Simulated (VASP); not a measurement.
# NaPt2 (Fd-3m) in VASP: further runs

NaPt2 is run at these levels: r2SCAN; tasks: relaxation of cell and atoms, single point.

All numbers are computed with VASP 6.6.1; they aren't measurements. Logs are shortened: lines on timing, memory, paths and dates and some standing lists are left out, and cuts for length are marked.

## (1) The cell of the first run

It takes space group Fd-3m (No. 227, cubic). The conventional cell has a = 7.482 Å, b = 7.482 Å, c = 7.482 Å, α = 90.00°, β = 90.00°, γ = 90.00°. Na (site symmetry -43m) has 12 Pt at 3.10 Å and 4 Na at 3.24 Å within 4.1 Å. Within 3.5 Å of Pt (site symmetry -3m) lie 6 Pt at 2.65 Å and 6 Na at 3.10 Å.

## (2) Relaxation of cell and atoms, r2SCAN

The input, POSCAR:

```
NaPt2
1.0
    0.0000000000      3.7410000000      3.7410000000
    3.7410000000      0.0000000000      3.7410000000
    3.7410000000      3.7410000000      0.0000000000
Na Pt
2 4
Direct
    0.7500000000      0.7500000000      0.7500000000
    0.5000000000      0.5000000000      0.5000000000
    0.1250000000      0.1250000000      0.1250000000
    0.6250000000      0.1250000000      0.1250000000
    0.1250000000      0.1250000000      0.6250000000
    0.1250000000      0.6250000000      0.1250000000
```

The input, INCAR.step1:

```
PREC = Accurate ; ENCUT = 600
ISMEAR = -1 ; SIGMA = 0.1
LREAL = F ; LASPH = T
NELM = 100 ; GGA = PE
ALGO = Normal ; EDIFF = 1E-4
LWAVE = T ; LCHARG = F
```

The input, INCAR.step2:

```
PREC = Accurate ; ENCUT = 600
EDIFF = 1E-6 ; ISMEAR = -1
SIGMA = 0.1 ; LREAL = F
LASPH = T ; NELM = 100
ALGO = Normal ; ISIF = 3
LWAVE = F ; LCHARG = F
METAGGA = R2SCAN ; LMIXTAU = T
IBRION = 2 ; NSW = 80
EDIFFG = -0.01 ; ISTART = 1
```

The input, KPOINTS:

```
regular mesh
0
Gamma
  7 7 7
```

Potentials or basis: VASP PAW PBE potentials, release 64 (Na_pv, Pt).

The run is started by

```console
> cat potpaw_PBE.64/Na_pv/POTCAR potpaw_PBE.64/Pt/POTCAR > POTCAR
> cp INCAR.step1 INCAR
> mpirun -np 1 vasp_std > vasp.out
> cp INCAR.step2 INCAR
> mpirun -np 1 vasp_std > vasp.out
```

OUTCAR:

```text
PREC = Accurate
   ENCUT = 600
   EDIFF = 1E-6
   ISMEAR = -1
   LREAL = F
   LASPH = T
   NELM = 100
   ISIF = 3
   METAGGA = R2SCAN
   IBRION = 2
   NSW = 80
   EDIFFG = -0.01
   ISTART = 1

 ion  position               nearest neighbor table
   1  0.750  0.750  0.750-   4 3.10   5 3.10   6 3.10   3 3.10   4 3.10   6 3.10   3 3.10   4 3.10
                             5 3.10   3 3.10   5 3.10   6 3.10
   2  0.500  0.500  0.500-   3 3.10   5 3.10   6 3.10   3 3.10   4 3.10   5 3.10   3 3.10   4 3.10
                             6 3.10   4 3.10   5 3.10   6 3.10
   3  0.125  0.125  0.125-   4 2.65   5 2.65   6 2.65   5 2.65   6 2.65   4 2.65   2 3.10   1 3.10
                             2 3.10   1 3.10   2 3.10   1 3.10
   4  0.625  0.125  0.125-   3 2.65   5 2.65   6 2.65   3 2.65   5 2.65   6 2.65   1 3.10   2 3.10
                             1 3.10   2 3.10   1 3.10   2 3.10
   5  0.125  0.125  0.625-   3 2.65   3 2.65   4 2.65   6 2.65   6 2.65   4 2.65   1 3.10   2 3.10
                             2 3.10   1 3.10   2 3.10   1 3.10
   6  0.125  0.625  0.125-   3 2.65   5 2.65   3 2.65   4 2.65   5 2.65   4 2.65   1 3.10   1 3.10
                             2 3.10   1 3.10   2 3.10   2 3.10

  LATTYP: Found a face centered cubic cell.
 ALAT       =     7.4820000000

  Lattice vectors:

 A1 = (   0.0000000000,   3.7410000000,   3.7410000000)
 A2 = (   3.7410000000,   0.0000000000,   3.7410000000)
 A3 = (   3.7410000000,   3.7410000000,   0.0000000000)

Analysis of symmetry for initial positions (statically):
=====================================================================
 Subroutine PRICEL returns:
 Original cell was already a primitive cell.

 Routine SETGRP: Setting up the symmetry group for a
 face centered cubic supercell.

 Subroutine GETGRP returns: Found 48 space group operations
 (whereof 24 operations were pure point group operations)
 out of a pool of 48 trial point group operations.

The static configuration has the point symmetry T_d .
 The point group associated with its full space group is O_h .

Analysis of symmetry for dynamics (positions and initial velocities):
=====================================================================
 Subroutine PRICEL returns:
 Original cell was already a primitive cell.

 Routine SETGRP: Setting up the symmetry group for a
 face centered cubic supercell.

 Subroutine GETGRP returns: Found 48 space group operations
 (whereof 24 operations were pure point group operations)
 out of a pool of 48 trial point group operations.

The dynamic configuration has the point symmetry T_d .
 The point group associated with its full space group is O_h .

 Subroutine INISYM returns: Found 48 space group operations
 (whereof 24 operations are pure point group operations),
 and found     1 'primitive' translations

----------------------------------------------------------------------------------------

                                     Primitive cell

  volume of cell :     104.7112

  direct lattice vectors                    reciprocal lattice vectors
     0.000000000  3.741000000  3.741000000    -0.133654103  0.133654103  0.133654103
     3.741000000  0.000000000  3.741000000     0.133654103 -0.133654103  0.133654103
     3.741000000  3.741000000  0.000000000     0.133654103  0.133654103 -0.133654103

  length of vectors
     5.290572937  5.290572937  5.290572937     0.231495697  0.231495697  0.231495697

  position of ions in fractional coordinates (direct lattice)
     0.750000000  0.750000000  0.750000000
     0.500000000  0.500000000  0.500000000
     0.125000000  0.125000000  0.125000000
     0.625000000  0.125000000  0.125000000
     0.125000000  0.125000000  0.625000000
     0.125000000  0.625000000  0.125000000

  ion indices of the primitive-cell ions
   primitive index   ion index
                 1           1
                 2           2
                 3           3
                 4           4
                 5           5
                 6           6

----------------------------------------------------------------------------------------

 KPOINTS: regular mesh

Automatic generation of k-mesh.
 Grid dimensions read from file:
 generate k-points for:    7    7    7

 Generating k-lattice:

  Cartesian coordinates                     Fractional coordinates (reciprocal lattice)
    -0.019093443  0.019093443  0.019093443     0.142857143  0.000000000  0.000000000
     0.019093443 -0.019093443  0.019093443     0.000000000  0.142857143  0.000000000
     0.019093443  0.019093443 -0.019093443     0.000000000  0.000000000  0.142857143

  Length of vectors
     0.033070814  0.033070814  0.033070814

  Shift w.r.t. Gamma in fractional coordinates (k-lattice)
     0.000000000  0.000000000  0.000000000

 Subroutine IBZKPT returns following result:
 ===========================================

 Found     20 irreducible k-points:

 Following reciprocal coordinates:
            Coordinates               Weight
  0.000000  0.000000  0.000000      1.000000
  0.142857  0.000000  0.000000      8.000000
  0.285714  0.000000  0.000000      8.000000
  0.428571  0.000000  0.000000      8.000000
  0.142857  0.142857  0.000000      6.000000
  0.285714  0.142857  0.000000     24.000000
[... 12 lines left out ...]
 -0.428571  0.428571  0.142857     24.000000
 -0.285714  0.428571  0.142857     24.000000
   k-points           NKPTS =     20   k-points in BZ     NKDIM =     20   number of bands    NBANDS=     32
   number of dos      NEDOS =    301   number of ions     NIONS =      6
   total plane-waves  NPLWV =  74088
   dimension x,y,z NGX =    42 NGY =   42 NGZ =   42
   dimension x,y,z NGXF=    84 NGYF=   84 NGZF=   84
   ions per type =               2   4
   NGX,Y,Z   is equivalent  to a cutoff of  13.20, 13.20, 13.20 a.u.
   NGXF,Y,Z  is equivalent  to a cutoff of  26.40, 26.40, 26.40 a.u.
 SYSTEM =  unknown system
   PREC   = accura    normal or accurate (medium, high low for compatibility)
   ISTART =      1    job   : 0-new  1-cont  2-samecut
   ICHARG =      0    charge: 1-file 2-atom 10-const
   ISPIN  =      1    spin polarized calculation?
   LNONCOLLINEAR =      F non collinear calculations
   LSORBIT =      F    spin-orbit coupling
   LASPH  =      T    aspherical Exc in radial PAW
   ENCUT  =  600.0 eV  44.10 Ry    6.64 a.u.  10.57 10.57 10.57*2*pi/ulx,y,z
   NELM   =    100;   NELMIN=  2; NELMDL=  0     # of ELM steps
   EDIFF  = 0.1E-05   stopping-criterion for ELM
   LREAL  =      F    real-space projection
   EDIFFG = -.1E-01   stopping-criterion for IOM
   NSW    =     80    number of steps for IOM
   IBRION =      2    ionic relax: 0-MD 1-quasi-New 2-CG
   NFREE  =      1    steps in history (QN), initial steepest desc. (CG)
   ISIF   =      3    stress and relaxation
   ISYM   =      2    0-nonsym 1-usesym 2-fastsym
   POTIM  = 0.5000    time-step for ionic-motion
   TEBEG  =    0.0;   TEEND  =   0.0 temperature during run
   PSTRESS=    0.0 pullay stress
   NELECT =      54.0000    total number of electrons
   NUPDOWN=      -1.0000    fix difference up-down
   EMIN   =  10.00;   EMAX   =-10.00  energy-range for DOS
   EFERMI =   0.00;   METHOD = LEGACY
   ISMEAR =    -1;   SIGMA  =   0.10  broadening in eV -4-tet -1-fermi 0-gaus
   EFERMI_NEDOS =   21; number of points for ismear=-14 and -15
   IALGO  =     38    algorithm
   IMIX   =      4    mixing-type and parameters
     AMIX     =   0.40;   BMIX     =  1.00
     AMIX_MAG =   1.60;   BMIX_MAG =  1.00
  volume/ion in A,a.u.               =      17.45       117.77
  Fermi-wavevector in a.u.,A,eV,Ry     =   1.312830  2.480888 23.449936  1.723522
  Thomas-Fermi vector in A             =   2.443195
   LORBIT       =      0    0 simple, 1 ext, 2 COOP (PROOUT), +10 PAW based schemes
   METAGGA = R2SCAN    functional components
   LHFCALC =     F    Hartree Fock is set to
   AEXX    =    0.0000 exact exchange contribution
   IVDW    =     0    specifies the selected vdW correction
   LEPSILON=     F    determine dielectric tensor
   LRPA    =     F    only Hartree local field effects (RPA)
 conjugate gradient relaxation of ions
 non-spin polarized calculation
  energy-cutoff  :      600.00
  volume of cell :      104.71
 maximum number of plane-waves:      3523
 NGX is ok and might be reduce to    42
   NGX = 21   NGY = 21   NGZ = 21

--------------------------------------- Ionic step        1  -------------------------------------------

 number of electron      53.9999997 magnetization

 Free energy of the ion-electron system (eV)
  ---------------------------------------------------
  ext. energy  EPLUGINS =         0.00000000
  ---------------------------------------------------
  free energy    TOTEN  =      -215.86246118 eV

  energy without entropy =     -215.80752470  energy(sigma->0) =     -215.83499294

------------------------ aborting loop because EDIFF is reached ----------------------------------------

  FORCE on cell =-STRESS in cart. coord.  units (eV):
  Direction    XX          YY          ZZ          XY          YZ          ZX
  --------------------------------------------------------------------------------------
  -------------------------------------------------------------------------------------
  Total        0.9867493      0.9867493      0.9867493      0.0000000     -0.0000000      0.0000000
  in kB       15.0981700     15.0981700     15.0981700      0.0000000     -0.0000000      0.0000000
  external PRESSURE =      15.0981700 kB  Pullay stress =       0.0000000 kB
[... 105 lines left out ...]
  energy  without entropy=     -215.8113184330  energy(sigma->0) =     -215.83926769

--------------------------------------- Ionic step        4  -------------------------------------------

 number of electron      53.9999990 magnetization

 Free energy of the ion-electron system (eV)
  ---------------------------------------------------
  ext. energy  EPLUGINS =         0.00000000
  ---------------------------------------------------
  free energy    TOTEN  =      -215.86720890 eV

  energy without entropy =     -215.81124025  energy(sigma->0) =     -215.83922457

 E-fermi :   5.9339     XC(G=0): -11.9711

 val. band max:        5.9111091019   @ k =  -0.4286   0.2857   0.0000
 cond. band min:       6.1596475004   @ k =  -0.2857   0.2857   0.0000
 fundamental gap:      0.2485383985
 Fermi energy:         5.9338976623

 k-point     1 :       0.0000    0.0000    0.0000
  band No.  band energies     occupation
      1     -18.0437      2.00000
      2     -18.0432      2.00000
      3     -18.0432      2.00000
      4     -18.0057      2.00000
      5     -18.0052      2.00000
      6     -18.0052      2.00000
[... 722 lines left out ...]
  FREE ENERGIE OF THE ION-ELECTRON SYSTEM (eV)
  ---------------------------------------------------
  free  energy   TOTEN  =      -215.8672088962 eV

  energy  without entropy=     -215.8112402502  energy(sigma->0) =     -215.83922457

 reached required accuracy - stopping structural energy minimisation
```

It took 26 min on 1 thread of AMD EPYC 7R13, shared host; peak memory 0.29 GiB.

Results:

| Item | Value |
| --- | --- |
| Free energy | -215.8672 eV |
| Relaxed volume | 17.64 Å³/atom |
| Relaxed cell | a = 5.310 Å, b = 5.310 Å, c = 5.310 Å, α = 60.00°, β = 60.00°, γ = 60.00° |
| Space group after relaxing (to 0.05 Å) | Fd-3m (No. 227) |
| Energy gained by relaxing | 0.8 meV/atom |
| Ionic steps | 4 |
| Pressure after relaxing | 0.0 GPa |
| Band gap on the k mesh | zero (band 27 reaches 7.51 eV, above the bottom of band 28 at 5.25 eV) |

The path:
| step | energy change (eV) | largest force (eV/Å) | pressure (GPa) | volume (Å³) |
| --- | --- | --- | --- | --- |
| 1 | 0.0000 | 0.0000 | 1.51 | 104.71 |
| 2 | 0.0034 | 0.0000 | -1.72 | 107.22 |
| 3 | -0.0048 | 0.0000 | 0.10 | 105.76 |
| 4 | -0.0047 | 0.0000 | 0.00 | 105.84 |

Final structure:
```xyz
6
Lattice="0.0000 3.7544 3.7544 3.7544 0.0000 3.7544 3.7544 3.7544 0.0000" Properties=species:S:1:pos:R:3 pbc="T T T"
Na    5.6316    5.6316    5.6316
Na    3.7544    3.7544    3.7544
Pt    0.9386    0.9386    0.9386
Pt    0.9386    2.8158    2.8158
Pt    2.8158    2.8158    0.9386
Pt    2.8158    0.9386    2.8158
```

Caveat: the PAW data sets were made with another functional, which shifts forces and pressure a little; spin-orbit coupling is left out, which moves the levels of the heavy elements. Zero-point motion and thermal expansion aren't in these numbers.

## (3) Single point, r2SCAN

This run uses another cell than the first one, of 18.33 Å³/atom, 1.050 times its volume.

Changes to POSCAR since step 2:

```diff
@@ -2,5 +2,5 @@
 1.0
-    0.0000000000      3.7410000000      3.7410000000
-    3.7410000000      0.0000000000      3.7410000000
-    3.7410000000      3.7410000000      0.0000000000
+    0.0000000000      3.8025279400      3.8025279400
+    3.8025279400      0.0000000000      3.8025279400
+    3.8025279400      3.8025279400      0.0000000000
 Na Pt
```

The input, INCAR.step1:

```
SYSTEM = NaPt2
ALGO = Normal
EDIFF = 1E-4
ENCUT = 520
GGA = PE
ISMEAR = -1
LASPH = .True.
LCHARG = .False.
LREAL = .False.
LWAVE = .True.
NBANDS = 36
NELM = 60
PREC = Accurate
SIGMA = 0.1
```

The input, INCAR.step2:

```
SYSTEM = NaPt2
ALGO = Normal
EDIFF = 1E-7
ENCUT = 520
ISIF = 2
ISMEAR = -1
ISTART = 1
LASPH = .True.
LCHARG = .True.
LELF = .True.
LMIXTAU = .True.
LREAL = .False.
LVHAR = .True.
LWAVE = .False.
METAGGA = R2SCAN
NBANDS = 36
NELM = 60
PREC = Accurate
SIGMA = 0.1
```

The input, KPOINTS:

```
k-points
0
Gamma
  8 8 8
  0 0 0
```

Potentials or basis: VASP PAW PBE potentials, release 64 (Na_pv, Pt).

The run is started by

```console
> cat potpaw_PBE.64/Na_pv/POTCAR potpaw_PBE.64/Pt/POTCAR > POTCAR
> cp INCAR.step1 INCAR
> mpirun -np 1 vasp_std > vasp.out
> cp INCAR.step2 INCAR
> mpirun -np 1 vasp_std > vasp.out
```

Run time: 4.3 min. Hardware: 1 thread of Intel Xeon 6975P-C (Granite Rapids), shared host; peak memory 0.3 GiB.

The run converged. Its results:

- Free energy: -215.7555 eV
- Pressure: -4.8 GPa
- Band gap on the k mesh: zero (band 27 reaches 6.94 eV, above the bottom of band 28 at 4.76 eV)

Levels at points of the mesh, in eV from the Fermi level:
| k point | band 24 | band 25 | band 26 | band 27 | band 28 | band 29 | band 30 | band 31 |
| --- | --- | --- | --- | --- | --- | --- | --- | --- |
| (0.00, 0.00, 0.00) | -0.69 | 1.43 | 1.43 | 1.43 | 1.51 | 2.43 | 2.43 | 2.43 |
| (0.50, 0.00, 0.00) | -0.98 | -0.95 | -0.69 | -0.69 | 1.43 | 2.30 | 3.58 | 3.58 |
| (0.50, 0.50, 0.00) | -1.96 | -0.95 | -0.95 | -0.74 | -0.74 | 2.75 | 2.75 | 3.21 |

Caveat: the PAW data sets were made with another functional, which shifts forces and pressure a little; spin-orbit coupling is left out, which moves the levels of the heavy elements.

## (4) Single point, r2SCAN

This run uses another cell than the first one, of 18.68 Å³/atom, 1.070 times its volume.

Changes to POSCAR since step 3:

```diff
@@ -2,5 +2,5 @@
 1.0
-    0.0000000000      3.8025279400      3.8025279400
-    3.8025279400      0.0000000000      3.8025279400
-    3.8025279400      3.8025279400      0.0000000000
+    0.0000000000      3.8267485100      3.8267485100
+    3.8267485100      0.0000000000      3.8267485100
+    3.8267485100      3.8267485100      0.0000000000
 Na Pt
```

The input, INCAR.step1:

```
ALGO = Normal
EDIFF = 1E-4
ENCUT = 520
GGA = PE
ISMEAR = -1
LASPH = True
LCHARG = False
LREAL = False
LWAVE = True
NBANDS = 36
NELM = 100
PREC = Accurate
SIGMA = 0.1
```

The input, INCAR.step2:

```
ALGO = Normal
EDIFF = 1E-6
ENCUT = 520
ISIF = 2
ISMEAR = -1
ISTART = 1
LASPH = True
LCHARG = True
LELF = True
LMIXTAU = True
LREAL = False
LVHAR = True
LWAVE = False
METAGGA = R2SCAN
NBANDS = 36
NELM = 100
PREC = Accurate
SIGMA = 0.1
```

The input, KPOINTS:

```
k-points
0
Gamma
  8 8 8
```

The run is started by

```console
> cat potpaw_PBE.64/Na_pv/POTCAR potpaw_PBE.64/Pt/POTCAR > POTCAR
> cp INCAR.step1 INCAR
> mpirun -np 1 vasp_std > vasp.out
> cp INCAR.step2 INCAR
> mpirun -np 1 vasp_std > vasp.out
```

Wall time 3.4 min (1 thread of Intel Xeon 6975P-C (Granite Rapids), shared host); peak memory 0.3 GiB.

It converged, with:

- Free energy: -215.6788 eV
- Pressure: -6.8 GPa
- Band gap on the k mesh: zero (band 27 reaches 6.67 eV, above the bottom of band 28 at 4.56 eV)

Levels at points of the mesh, in eV from the Fermi level:
```csv
k point,band 23,band 24,band 25,band 26,band 27,band 28,band 29,band 30,band 31,band 32
"(0.00, 0.00, 0.00)",-0.68,-0.68,1.38,1.38,1.38,1.51,2.44,2.44,2.44,4.78
"(0.50, 0.00, 0.00)",-0.96,-0.96,-0.93,-0.68,-0.68,1.38,2.28,3.57,3.57,4.84
"(0.50, 0.50, 0.00)",-1.90,-1.90,-0.93,-0.93,-0.73,-0.73,2.74,2.74,3.14,3.14
```

Caveat: the PAW data sets were made with another functional, which shifts forces and pressure a little; spin-orbit coupling is left out, which moves the levels of the heavy elements.

## (5) Summary

| task | cell | k mesh | cutoff (eV) | gap on the mesh (eV) | pressure (GPa) |
| --- | --- | --- | --- | --- | --- |
| relaxation of cell and atoms | relaxed from a = 5.291 Å, angles 60.0°, 6 atoms | 7 × 7 × 7 | 600 | none | 0.0 |
| single point | a = 5.378 Å, angles 60.0°, 6 atoms | 8 × 8 × 8 | 520 | none | -4.8 |
| single point | a = 5.412 Å, angles 60.0°, 6 atoms | 8 × 8 × 8 | 520 | none | -6.8 |

Alike in all rows: level r2SCAN; potentials or basis VASP PAW PBE potentials, release 64 (Na_pv, Pt); no spin polarisation; smearing fermi-dirac 0.1 eV.

Caveats: the PAW data sets were made with another functional, which shifts forces and pressure a little; spin-orbit coupling is left out, which moves the levels of the heavy elements.

Total energies depend on the potentials used, so only differences within one code and one set of settings carry meaning.
